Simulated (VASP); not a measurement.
# MgO (Periclase): NMR shieldings

What are the shielding tensors of MgO (Periclase)? The cell is of the rock-salt type, one of the forms listed for this formula. The start is a cell from a database of measured crystal structures.

Main program and level: VASP 6.6.1; PBE; plane waves and PAW (Mg, O), in the first sound run; inputs show where later runs differ.

The database entry behind the starting cell differs from later determinations by our own check (about 0.1 % long), so it need not match the best structure at ambient conditions.

## 1. The structure

Symmetry: Fm-3m, No. 225, cubic system. Conventional cell: a = 4.217 Å, b = 4.217 Å, c = 4.217 Å, α = 90.00°, β = 90.00°, γ = 90.00°. Mg has 6 O at 2.11 Å nearest. Nearest to O lie 6 Mg at 2.11 Å. Farther neighbours and most contacts between anions are not listed.

## 2. Ground state

Linear response needs an insulator, so the gap is checked first.

Contents of INCAR:

```
SYSTEM = MgO
PREC = Accurate
ENCUT = 520
EDIFF = 1E-07
NELM = 100
ISMEAR = 0
SIGMA = 0.01
LREAL = .FALSE.
ALGO = Normal
GGA = PE
NBANDS = 10
LORBIT = 11
LWAVE = .FALSE.
LCHARG = .FALSE.
KPAR = 2
```

Contents of POSCAR:

```
MgO
1.0
    0.0000000000      2.1085000000      2.1085000000
    2.1085000000      0.0000000000      2.1085000000
    2.1085000000      2.1085000000      0.0000000000
Mg O
1 1
Direct
    0.0000000000      0.0000000000      0.0000000000
    0.5000000000      0.5000000000      0.5000000000
```

Contents of KPOINTS:

```
Automatic mesh
0
Gamma
8 8 8
0 0 0
```

PAW data sets: Mg and O (PBE family, release 64).

Run with:

```sh
$ mpirun -np 2 vasp_std
```

What it wrote:

```text
[banner, memory and clock lines left out]
running    2 mpi-ranks, on    1 nodes
 distrk:  each k-point on    1 cores,    2 groups
 distr:  one band on    1 cores,    1 groups

 POSCAR found type information on POSCAR MgO
 POSCAR found :  2 types and       2 ions
 LDA part: xc-table for (Slater+PW92), standard interpolation
 POSCAR, INCAR and KPOINTS ok, starting setup
 FFT: planning ... GRIDC
 FFT: planning ... GRID_SOFT
 FFT: planning ... GRID
 WAVECAR not read
 entering main loop
       N       E                     dE             d eps       ncg     rms          rms(c)
DAV:   1     0.120462264606E+02    0.12046E+02   -0.47105E+03   668   0.706E+02
DAV:   2    -0.129402519098E+02   -0.24986E+02   -0.24437E+02   652   0.138E+02
DAV:   3    -0.134657953610E+02   -0.52554E+00   -0.52522E+00   698   0.178E+01
DAV:   4    -0.134668868890E+02   -0.10915E-02   -0.10915E-02   636   0.929E-01
DAV:   5    -0.134668904438E+02   -0.35547E-05   -0.35547E-05   670   0.526E-02    0.722E+00
DAV:   6    -0.119254617094E+02    0.15414E+01   -0.90854E+00   586   0.179E+01    0.224E+00
DAV:   7    -0.119126699585E+02    0.12792E-01   -0.49418E-02   614   0.218E+00    0.133E+00
DAV:   8    -0.119073398221E+02    0.53301E-02   -0.26531E-02   590   0.201E+00    0.207E-01
DAV:   9    -0.119070996832E+02    0.24014E-03   -0.35024E-04   654   0.144E-01    0.124E-01
DAV:  10    -0.119071239394E+02   -0.24256E-04   -0.40247E-04   626   0.163E-01    0.759E-03
DAV:  11    -0.119071254398E+02   -0.15004E-05   -0.16883E-06   628   0.118E-02    0.528E-03
DAV:  12    -0.119071253555E+02    0.84251E-07   -0.65556E-07   646   0.695E-03
   1 F= -.11907125E+02 E0= -.11907125E+02  d E =-.208129E-17
```

The job ended after 2.8 s (2 MPI ranks of AMD EPYC 9R14 (Zen 4), shared host; peak memory 0.21 GiB; 4.4 s of CPU time).

Lines that name or quote the potential files are left out of all logs, and their timing lines are given in words.

Parts of OUTCAR (step 2):

```text
ion  position               nearest neighbor table
   1  0.000  0.000  0.000-   2 2.11   2 2.11   2 2.11   2 2.11   2 2.11   2 2.11
   2  0.500  0.500  0.500-   1 2.11   1 2.11   1 2.11   1 2.11   1 2.11   1 2.11

  LATTYP: Found a face centered cubic cell.
 ALAT       =     4.2170000000

 Subroutine GETGRP returns: Found 48 space group operations
 (whereof 48 operations were pure point group operations)

The static configuration has the point symmetry O_h .

 Found     29 irreducible k-points:

   k-points           NKPTS =     29   k-points in BZ     NKDIM =     29   number of bands    NBANDS=     10

   dimension x,y,z NGX =    24 NGY =   24 NGZ =   24
   dimension x,y,z NGXF=    48 NGYF=   48 NGZF=   48

   ENCUT  =  520.0 eV  38.22 Ry    6.18 a.u.   5.54  5.54  5.54*2*pi/ulx,y,z

   NELECT =       8.0000    total number of electrons

 k-points in reciprocal lattice and weights: Automatic mesh
   0.00000000  0.00000000  0.00000000       0.002
   0.12500000  0.00000000  0.00000000       0.016
   0.25000000  0.00000000  0.00000000       0.016
   0.37500000  0.00000000  0.00000000       0.016
   0.50000000  0.00000000  0.00000000       0.008
   0.12500000  0.12500000  0.00000000       0.012
   0.25000000  0.12500000  0.00000000       0.047
   0.37500000  0.12500000  0.00000000       0.047
   0.50000000  0.12500000  0.00000000       0.047
[...]
-0.37500000  0.50000000  0.12500000       0.023
  -0.25000000  0.50000000  0.25000000       0.012

 average (electrostatic) potential at core
       1 -35.0569       2 -69.5881

 E-fermi :   3.2158

 k-point     1 :       0.0000    0.0000    0.0000
  band No.  band energies     occupation
      1     -14.0848      2.00000
      2       3.1607      2.00000
      3       3.1607      2.00000
      4       3.1607      2.00000
      5       7.8529      0.00000
      6      18.9406      0.00000
      7      18.9406      0.00000
      8      18.9406      0.00000
      9      22.8479      0.00000
    ...

 k-point     2 :       0.1250    0.0000    0.0000
  band No.  band energies     occupation
      1     -13.9225      2.00000
      2       2.2077      2.00000
      3       3.0583      2.00000
      4       3.0583      2.00000
      5       8.7678      0.00000
      6      17.2626      0.00000
      7      19.2973      0.00000
      8      19.2973      0.00000
      9      23.6446      0.00000
    ...

 k-point     3 :       0.2500    0.0000    0.0000
  band No.  band energies     occupation
      1     -13.5010      2.00000
      2       0.5086      2.00000
      3       2.8222      2.00000
      4       2.8222      2.00000
      5      10.2165      0.00000
      6      15.7137      0.00000
      7      19.7844      0.00000
      8      19.7844      0.00000
      9      23.2555      0.00000
    ...

  Total        0.3936316      0.3936316      0.3936316     -0.0000000     -0.0000000     -0.0000000
  in kB       33.6395166     33.6395166     33.6395166     -0.0000000     -0.0000000     -0.0000000
  external PRESSURE =      33.6395166 kB  Pullay stress =       0.0000000 kB

  energy-cutoff  :      520.00
  volume of cell :       18.75
      direct lattice vectors                 reciprocal lattice vectors
     0.000000000  2.108500000  2.108500000    -0.237135404  0.237135404  0.237135404
     2.108500000  0.000000000  2.108500000     0.237135404 -0.237135404  0.237135404
     2.108500000  2.108500000  0.000000000     0.237135404  0.237135404 -0.237135404

 POSITION                                       TOTAL-FORCE (eV/Angst)
 -----------------------------------------------------------------------------------
      0.00000      0.00000      0.00000        -0.000000     -0.000000      0.000000
      2.10850      2.10850      2.10850         0.000000      0.000000     -0.000000
 -----------------------------------------------------------------------------------
    total drift:                               -0.000000     -0.000000      0.000000

  FREE ENERGIE OF THE ION-ELECTRON SYSTEM (eV)
  ---------------------------------------------------
  free  energy   TOTEN  =       -11.9071253555 eV

  energy  without entropy=      -11.9071253555  energy(sigma->0) =      -11.90712536

 total charge
# of ion       s       p       d       tot
------------------------------------------
    1        0.148   0.178   0.079   0.405
    2        1.542   3.559   0.000   5.101
--------------------------------------------------
tot          1.690   3.737   0.079   5.505

[... 3 further parts left out ...]
```

The gap is read on the k-mesh alone, so it is an upper bound where the band edges lie off the mesh.

This step gave:

```
free energy (TOTEN)            : -11.91 eV
Fermi energy                   : 3.216 eV
pressure                       : 3.364 GPa
gap on the k-mesh              : 4.692 eV
least direct gap on the k-mesh : 4.692 eV
```

The cell has a gap of 4.69 eV on this mesh and a pressure of +3.4 GPa, which holds the misfit of the given cell and coordinates with this functional, and any error of cutoff, mesh and data sets.

(Part 1 of 3 ends here.)

[Lines on the potential files, build, host, timing and source positions are cut from VASP's logs without a mark.]

[Logs are printed without paths, hosts, clocks, repeated set-up lines and the standing remarks that a program may print on its own settings, such as how far it seeks lower states.]

[Hosts, paths, dates, database ids (printed as entryN), source tags and the programs' standing remarks are cut or masked in the printed files.]
